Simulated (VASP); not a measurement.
# PrBr3 (P6_3/m) in VASP: a series of runs

Runs on PrBr3. Level: PBE. Tasks: single point.

Everything below comes from runs of VASP 6.6.1. Logs are shortened: lines on timing, memory, paths and dates and some standing lists are left out, and cuts for length are marked.

### 1 The structure

The structure is hexagonal, space group P6_3/m (No. 176). Conventional cell: a = 7.886 Å, b = 7.886 Å, c = 4.395 Å, α = 90.00°, β = 90.00°, γ = 120.00°. Around Pr (site symmetry -6) lie 9 Br at 3.05 to 3.13 Å. Around Br (site symmetry m) lie 3 Pr at 3.05 to 3.13 Å.

### 2 Single point, PBE, collinear spin, ferromagnetic start

INCAR reads:

```
SYSTEM = PrBr3
ALGO = Normal
EDIFF = 1E-6
ENCUT = 520
GGA = PE
ISIF = 2
ISMEAR = 0
ISPIN = 2
LASPH = .True.
LCHARG = .False.
LMAXMIX = 6
LORBIT = 11
LREAL = .False.
LWAVE = .False.
MAGMOM = 2 2 0 0 0 0 0 0
NBANDS = 46
NELM = 120
PREC = Accurate
SIGMA = 0.05
```

KPOINTS reads:

```
k-points
0
Gamma
  4 4 6
  0 0 0
```

POSCAR reads:

```
PrBr3
7.8864
    1.000000000000      0.000000000000      0.000000000000
   -0.500000000000      0.866025403784      0.000000000000
    0.000000000000      0.000000000000      0.557288496652
Pr Br
2 6
Direct
    0.3333333333      0.6666666667      0.7500000000
    0.6666666667      0.3333333333      0.2500000000
    0.3829000001      0.0858000000      0.7500000000
    0.0858000000      0.7028999999      0.2500000000
    0.7028999999      0.6170999999      0.7500000000
    0.6170999999      0.9142000000      0.2500000000
    0.9142000000      0.2971000001      0.7500000000
    0.2971000001      0.3829000001      0.2500000000
```

Potentials or basis: VASP PAW PBE potentials, release 64 (Pr_3, Br), 4f in core.

Started as:

```
$ cat potpaw_PBE.64/Pr_3/POTCAR potpaw_PBE.64/Br/POTCAR > POTCAR
$ mpirun -np 1 vasp_std > vasp.out
```

OUTCAR:

```text
SYSTEM = PrBr3
   EDIFF = 1E-6
   ENCUT = 520
   GGA = PE
   ISIF = 2
   ISMEAR = 0
   ISPIN = 2
   LASPH = .True.
   LORBIT = 11
   LREAL = .False.
   NELM = 120
   PREC = Accurate

 ion  position               nearest neighbor table
   1  0.333  0.667  0.750-   4 3.05   4 3.05   6 3.05   6 3.05   8 3.05   8 3.05   3 3.13   7 3.13
                             5 3.13
   2  0.667  0.333  0.250-   7 3.05   7 3.05   3 3.05   3 3.05   5 3.05   5 3.05   6 3.13   4 3.13
                             8 3.13
   3  0.383  0.086  0.750-   2 3.05   2 3.05   1 3.13
   4  0.086  0.703  0.250-   1 3.05   1 3.05   2 3.13
   5  0.703  0.617  0.750-   2 3.05   2 3.05   1 3.13
   6  0.617  0.914  0.250-   1 3.05   1 3.05   2 3.13
   7  0.914  0.297  0.750-   2 3.05   2 3.05   1 3.13
   8  0.297  0.383  0.250-   1 3.05   1 3.05   2 3.13

  LATTYP: Found a hexagonal cell.
 ALAT       =     7.8864000000
 C/A-ratio  =     0.5572884967

  Lattice vectors:

 A1 = (   7.8864000000,   0.0000000000,   0.0000000000)
 A2 = (  -3.9432000000,   6.8298227444,   0.0000000000)
 A3 = (   0.0000000000,   0.0000000000,   4.3950000000)

Analysis of symmetry for initial positions (statically):
=====================================================================
 Subroutine PRICEL returns:
 Original cell was already a primitive cell.

 Routine SETGRP: Setting up the symmetry group for a
 hexagonal supercell.

 Subroutine GETGRP returns: Found 12 space group operations
 (whereof  6 operations were pure point group operations)
 out of a pool of 24 trial point group operations.

The static configuration has the point symmetry S_6 .
 The point group associated with its full space group is C_6h.

Analysis of symmetry for dynamics (positions and initial velocities):
=====================================================================
 Subroutine PRICEL returns:
 Original cell was already a primitive cell.

 Routine SETGRP: Setting up the symmetry group for a
 hexagonal supercell.

 Subroutine GETGRP returns: Found 12 space group operations
 (whereof  6 operations were pure point group operations)
 out of a pool of 24 trial point group operations.

The dynamic configuration has the point symmetry S_6 .
 The point group associated with its full space group is C_6h.

Analysis of structural, dynamic, and magnetic symmetry:
=====================================================================
 Subroutine PRICEL returns:
 Original cell was already a primitive cell.

 Routine SETGRP: Setting up the symmetry group for a
 hexagonal supercell.

 Subroutine GETGRP returns: Found 12 space group operations
 (whereof  6 operations were pure point group operations)
 out of a pool of 24 trial point group operations.

The overall configuration has the point symmetry S_6 .
 The point group associated with its full space group is C_6h.

 Subroutine INISYM returns: Found 12 space group operations
 (whereof  6 operations are pure point group operations),
 and found     1 'primitive' translations

----------------------------------------------------------------------------------------

                                     Primitive cell

  volume of cell :     236.7266

  direct lattice vectors                    reciprocal lattice vectors
     7.886400000  0.000000000  0.000000000     0.126800568  0.073208342  0.000000000
    -3.943200000  6.829822744  0.000000000     0.000000000  0.146416684  0.000000000
     0.000000000  0.000000000  4.395000000     0.000000000  0.000000000  0.227531286

  length of vectors
     7.886400000  7.886400000  4.395000000     0.146416684  0.146416684  0.227531286

  position of ions in fractional coordinates (direct lattice)
     0.333333333  0.666666667  0.750000000
     0.666666667  0.333333333  0.250000000
     0.382900000  0.085800000  0.750000000
     0.085800000  0.702900000  0.250000000
     0.702900000  0.617100000  0.750000000
     0.617100000  0.914200000  0.250000000
     0.914200000  0.297100000  0.750000000
[... 58 lines left out ...]
   number of dos      NEDOS =    301   number of ions     NIONS =      8
   total plane-waves  NPLWV = 129600
   dimension x,y,z NGX =    60 NGY =   60 NGZ =   36
   dimension x,y,z NGXF=   120 NGYF=  120 NGZF=   72
   ions per type =               2   6
   NGX,Y,Z   is equivalent  to a cutoff of  12.65, 12.65, 13.62 a.u.
   NGXF,Y,Z  is equivalent  to a cutoff of  25.30, 25.30, 27.23 a.u.
 SYSTEM =  PrBr3
   PREC   = accura    normal or accurate (medium, high low for compatibility)
   ISTART =      0    job   : 0-new  1-cont  2-samecut
   ICHARG =      2    charge: 1-file 2-atom 10-const
   ISPIN  =      2    spin polarized calculation?
   LNONCOLLINEAR =      F non collinear calculations
   LSORBIT =      F    spin-orbit coupling
   LASPH  =      T    aspherical Exc in radial PAW
   ENCUT  =  520.0 eV  38.22 Ry    6.18 a.u.  14.66 14.66  8.17*2*pi/ulx,y,z
   NELM   =    120;   NELMIN=  2; NELMDL= -5     # of ELM steps
   EDIFF  = 0.1E-05   stopping-criterion for ELM
   LREAL  =      F    real-space projection
   EDIFFG = 0.1E-04   stopping-criterion for IOM
   NSW    =      0    number of steps for IOM
   IBRION =     -1    ionic relax: 0-MD 1-quasi-New 2-CG
   NFREE  =      0    steps in history (QN), initial steepest desc. (CG)
   ISIF   =      2    stress and relaxation
   ISYM   =      2    0-nonsym 1-usesym 2-fastsym
   POTIM  = 0.5000    time-step for ionic-motion
   TEBEG  =    0.0;   TEEND  =   0.0 temperature during run
   PSTRESS=    0.0 pullay stress
   NELECT =      64.0000    total number of electrons
   NUPDOWN=      -1.0000    fix difference up-down
   EMIN   =  10.00;   EMAX   =-10.00  energy-range for DOS
   EFERMI =   0.00;   METHOD = LEGACY
   ISMEAR =     0;   SIGMA  =   0.05  broadening in eV -4-tet -1-fermi 0-gaus
   EFERMI_NEDOS =   21; number of points for ismear=-14 and -15
   IALGO  =     38    algorithm
   IMIX   =      4    mixing-type and parameters
     AMIX     =   0.40;   BMIX     =  1.00
     AMIX_MAG =   1.60;   BMIX_MAG =  1.00
  volume/ion in A,a.u.               =      29.59       199.69
  Fermi-wavevector in a.u.,A,eV,Ry     =   1.058569  2.000405 15.246254  1.120568
  Thomas-Fermi vector in A             =   2.193883
   LORBIT       =     11    0 simple, 1 ext, 2 COOP (PROOUT), +10 PAW based schemes
   GGA     = PE    functional components
   LHFCALC =     F    Hartree Fock is set to
   AEXX    =    0.0000 exact exchange contribution
   IVDW    =     0    specifies the selected vdW correction
   LEPSILON=     F    determine dielectric tensor
   LRPA    =     F    only Hartree local field effects (RPA)
 spin polarized calculation
 Gauss-broadening in eV      SIGMA  =   0.05
  energy-cutoff  :      520.00
  volume of cell :      236.73
 maximum number of plane-waves:      6400
 NGX is ok and might be reduce to    60
   NGX = 29   NGY = 29   NGZ = 17

 number of electron      64.0000004 magnetization       0.0001558

 number of electron      64.0000004 magnetization      -0.0000186

 Free energy of the ion-electron system (eV)
  ---------------------------------------------------
  ext. energy  EPLUGINS =         0.00000000
  ---------------------------------------------------
  free energy    TOTEN  =       -34.50771362 eV

  energy without entropy =      -34.50771362  energy(sigma->0) =      -34.50771362

 E-fermi :   1.4469     XC(G=0):  -8.8703

 val. band max:        1.1446115612   @ k =   0.0000   0.0000   0.0000
 cond. band min:       4.5825664837   @ k =   0.0000   0.0000   0.0000
 fundamental gap:      3.4379549225
 Fermi energy:         1.4469025125

 spin component 1

 k-point     1 :       0.0000    0.0000    0.0000
  band No.  band energies     occupation
      1     -34.2776      1.00000
      2     -34.2742      1.00000
      3     -16.3579      1.00000
      4     -16.3579      1.00000
      5     -16.2460      1.00000
      6     -16.2460      1.00000
[... 741 lines left out ...]
     43       8.8648      0.00000
     44       8.8648      0.00000
 Fermi energy:         1.4469025125

 spin component 2

 k-point     1 :       0.0000    0.0000    0.0000
  band No.  band energies     occupation
      1     -34.2775      1.00000
      2     -34.2741      1.00000
      3     -16.3579      1.00000
      4     -16.3579      1.00000
      5     -16.2460      1.00000
      6     -16.2460      1.00000
[... 741 lines left out ...]
     43       8.8650      0.00000
     44       8.8650      0.00000
 [bands above 44 left out]

------------------------ aborting loop because EDIFF is reached ----------------------------------------

  FORCE on cell =-STRESS in cart. coord.  units (eV):
  Direction    XX          YY          ZZ          XY          YZ          ZX
  --------------------------------------------------------------------------------------
  -------------------------------------------------------------------------------------
  Total        3.2590417      3.2590417      3.5206876     -0.0000004     -0.0000000      0.0000000
  in kB       22.0573528     22.0573528     23.8281847     -0.0000024     -0.0000000      0.0000000
  external PRESSURE =      22.6476301 kB  Pullay stress =       0.0000000 kB

 VOLUME and BASIS-vectors are now :
 -----------------------------------------------------------------------------
  energy-cutoff  :      520.00
  volume of cell :      236.73
      direct lattice vectors                 reciprocal lattice vectors
     7.886400000  0.000000000  0.000000000     0.126800568  0.073208342  0.000000000
    -3.943200000  6.829822744  0.000000000     0.000000000  0.146416684  0.000000000
     0.000000000  0.000000000  4.395000000     0.000000000  0.000000000  0.227531286

 POSITION                                       TOTAL-FORCE (eV/Angst)
 -----------------------------------------------------------------------------------
     -0.00000      4.55322      3.29625         0.000000      0.000000     -0.000000
      3.94320      2.27661      1.09875         0.000000      0.000000     -0.000000
      2.68138      0.58600      3.29625        -0.047040     -0.023886     -0.000000
     -2.09502      4.80068      1.09875        -0.044206      0.028794      0.000000
      3.11000      4.21468      3.29625         0.002834      0.052681     -0.000000
      1.26182      6.24382      1.09875         0.047040      0.023886      0.000000
      6.03822      2.02914      3.29625         0.044206     -0.028794     -0.000000
      0.83320      2.61514      1.09875        -0.002834     -0.052681      0.000000
 -----------------------------------------------------------------------------------
    total drift:                               -0.000001      0.000000     -0.000000

  FREE ENERGIE OF THE ION-ELECTRON SYSTEM (eV)
  ---------------------------------------------------
  free  energy   TOTEN  =       -34.5077136243 eV

  energy  without entropy=      -34.5077136243  energy(sigma->0) =      -34.50771362

 total charge

# of ion       s       p       d       tot
------------------------------------------
    1        2.051   5.800   0.644   8.495
    2        2.051   5.800   0.644   8.495
    3        1.613   3.281   0.013   4.907
    4        1.613   3.281   0.013   4.907
    5        1.613   3.281   0.013   4.907
    6        1.613   3.281   0.013   4.907
    7        1.613   3.281   0.013   4.907
    8        1.613   3.281   0.013   4.907
--------------------------------------------------
tot         13.778  31.288   1.367  46.432

 magnetization (x)

# of ion       s       p       d       tot
------------------------------------------
    1       -0.000   0.000  -0.000  -0.000
    2       -0.000   0.000  -0.000  -0.000
    3        0.000   0.000  -0.000   0.000
    4        0.000   0.000  -0.000   0.000
    5        0.000   0.000  -0.000   0.000
    6        0.000   0.000  -0.000   0.000
    7        0.000   0.000  -0.000   0.000
    8        0.000   0.000  -0.000   0.000
--------------------------------------------------
tot         -0.000   0.000  -0.000   0.000
```

It took 8.4 min on 1 thread of AMD EPYC 7R43 (Zen 3), shared host; peak memory 0.53 GiB.

What came out:

```yaml
Free_energy: -34.5077 eV
Pressure: 2.3 GPa
Largest_force: 0.053 eV/Å
Band_gap_on_the_k_mesh: 3.44 eV, direct
Net_moment: 0.00 μB per cell
Valence_electrons_inside_the_program's_atomic_spheres: Pr 8.49; Br 4.91
```

Forces in eV/Å, atoms in the order of the input:
```
Pr   0.000  0.000  0.000
Pr   0.000  0.000  0.000
Br  -0.047 -0.024  0.000
Br  -0.044  0.029  0.000
Br   0.003  0.053  0.000
Br   0.047  0.024  0.000
Br   0.044 -0.029  0.000
Br  -0.003 -0.053  0.000
```

Levels at points of the mesh, in eV from the valence-band top:
Spin up:
```tsv
k point	band 28	band 29	band 30	band 31	band 32	band 33	band 34	band 35	band 36	band 37
(0.00, 0.00, 0.00)	-1.00	-0.62	-0.09	0.00	0.00	3.44	3.74	3.74	4.54	4.54
(0.50, 0.00, 0.00)	-0.81	-0.64	-0.50	-0.26	-0.05	3.63	3.77	3.98	4.22	4.37
(0.00, 0.00, 0.50)	-1.12	-0.61	-0.61	-0.61	-0.61	4.59	4.59	4.84	4.84	4.84
(0.50, 0.00, 0.50)	-0.98	-0.56	-0.56	-0.22	-0.22	4.52	4.52	4.64	4.64	4.79
```
Spin down:
| k point | band 30 | band 31 | band 32 | band 33 | band 34 | band 35 |
| --- | --- | --- | --- | --- | --- | --- |
| (0.00, 0.00, 0.00) | -0.09 | 0.00 | 0.00 | 3.44 | 3.74 | 3.74 |
| (0.50, 0.00, 0.00) | -0.50 | -0.26 | -0.05 | 3.63 | 3.77 | 3.98 |
| (0.00, 0.00, 0.50) | -0.61 | -0.61 | -0.61 | 4.59 | 4.59 | 4.84 |
| (0.50, 0.00, 0.50) | -0.56 | -0.22 | -0.22 | 4.52 | 4.52 | 4.63 |

Caveat: the magnetic or orbital state may not be the lowest; spin-orbit coupling is left out, which moves the levels of the heavy elements; the 4f electrons are frozen in the core as for a trivalent ion, so they carry no moment and show no levels. A k mesh can miss the band edges.

### 3 Single point, PBE, collinear spin, ferromagnetic start

run.py reads:

```python
from ase.calculators.vasp import Vasp
from ase.dft.bandgap import bandgap
from ase.io import read

atoms = read('PrBr3.cif')
atoms.set_initial_magnetic_moments([2.0, 2.0, 0.0, 0.0, 0.0, 0.0, 0.0, 0.0])
calc = Vasp(
    directory='calc',
    xc='pbe',
    pp='PBE',
    setups='materialsproject',
    prec='Accurate',
    encut=520,
    ediff=1e-07,
    ismear=0,
    sigma=0.05,
    lreal=False,
    lasph=True,
    nelm=120,
    algo='Normal',
    isif=2,
    lwave=False,
    lcharg=True,
    ispin=2,
    lorbit=11,
    lmaxmix=6,
    lelf=True,
    lvhar=True,
    kpts=[4, 4, 6],
    gamma=True,
    nbands=46,
)
atoms.calc = calc

print('energy (eV):', atoms.get_potential_energy())
print('free energy (eV):', atoms.get_potential_energy(force_consistent=True))
print('forces (eV/A):')
print(atoms.get_forces())
print('stress (eV/A^3, Voigt):', atoms.get_stress())
print('Fermi level (eV):', calc.get_fermi_level())
print('moment (muB):', atoms.get_magnetic_moment())
print('site moments (muB):', atoms.get_magnetic_moments())
gap, top, bottom = bandgap(calc)
print('band gap (eV):', gap, 'from (spin, k, band)', top, 'to', bottom)
```

PrBr3.cif reads:

```cif
data_PrBr3
_cell_length_a 7.88640000
_cell_length_b 7.88640000
_cell_length_c 4.39500000
_cell_angle_alpha 90.00000000
_cell_angle_beta 90.00000000
_cell_angle_gamma 120.00000000
_space_group_name_H-M_alt 'P1'
_space_group_name_Hall 'P 1'
_space_group_IT_number 1
loop_
_space_group_symop_operation_xyz
'x,y,z'
loop_
_atom_site_label
_atom_site_type_symbol
_atom_site_symmetry_multiplicity
_atom_site_Wyckoff_symbol
_atom_site_fract_x
_atom_site_fract_y
_atom_site_fract_z
_atom_site_occupancy
Pr1 Pr 1 a 0.3333333333 0.6666666667 0.7500000000 1
Pr2 Pr 1 a 0.6666666667 0.3333333333 0.2500000000 1
Br1 Br 1 a 0.3829000001 0.0858000000 0.7500000000 1
Br2 Br 1 a 0.0858000000 0.7028999999 0.2500000000 1
Br3 Br 1 a 0.7028999999 0.6170999999 0.7500000000 1
Br4 Br 1 a 0.6170999999 0.9142000000 0.2500000000 1
Br5 Br 1 a 0.9142000000 0.2971000001 0.7500000000 1
Br6 Br 1 a 0.2971000001 0.3829000001 0.2500000000 1
```

Potentials or basis: VASP PAW PBE potentials, release 64 (Pr_3, Br), 4f in core.

Started as:

```
$ python run.py
```

Wall time 9.4 min (1 thread of AMD EPYC 7R43 (Zen 3), shared host); peak memory 0.56 GiB.

The run converged. Its results:

- Free energy: -34.5077 eV
- Pressure: 2.3 GPa
- Largest force: 0.053 eV/Å
- Band gap on the k mesh: 3.44 eV, direct
- Net moment: 0.00 μB per cell
- Valence electrons inside the program's atomic spheres: Pr 8.49; Br 4.91

Forces on the atoms (eV/Å):
```
Pr   0.000  0.000  0.000
Pr   0.000  0.000  0.000
Br  -0.047 -0.024  0.000
Br  -0.044  0.029  0.000
Br   0.003  0.053  0.000
Br   0.047  0.024  0.000
Br   0.044 -0.029  0.000
Br  -0.003 -0.053  0.000
```

Stress tensor (GPa, compression positive):
```
2.21 0.00 0.00
0.00 2.21 0.00
0.00 0.00 2.38
```

Levels at points of the mesh, in eV from the valence-band top:
Spin up:
```csv
k point,band 30,band 31,band 32,band 33,band 34,band 35
"(0.00, 0.00, 0.00)",-0.09,0.00,0.00,3.44,3.74,3.74
"(0.50, 0.00, 0.00)",-0.50,-0.26,-0.05,3.63,3.77,3.98
"(0.00, 0.00, 0.50)",-0.61,-0.61,-0.61,4.59,4.59,4.84
"(0.50, 0.00, 0.50)",-0.56,-0.22,-0.22,4.52,4.52,4.64
```
Spin down:
```tsv
k point	band 29	band 30	band 31	band 32	band 33	band 34	band 35	band 36
(0.00, 0.00, 0.00)	-0.62	-0.09	0.00	0.00	3.44	3.74	3.74	4.54
(0.50, 0.00, 0.00)	-0.64	-0.50	-0.26	-0.05	3.63	3.77	3.98	4.22
(0.00, 0.00, 0.50)	-0.61	-0.61	-0.61	-0.61	4.59	4.59	4.84	4.84
(0.50, 0.00, 0.50)	-0.56	-0.56	-0.22	-0.22	4.52	4.52	4.64	4.64
```

Caveat: the magnetic or orbital state may not be the lowest; spin-orbit coupling is left out, which moves the levels of the heavy elements; the 4f electrons are frozen in the core as for a trivalent ion, so they carry no moment and show no levels.
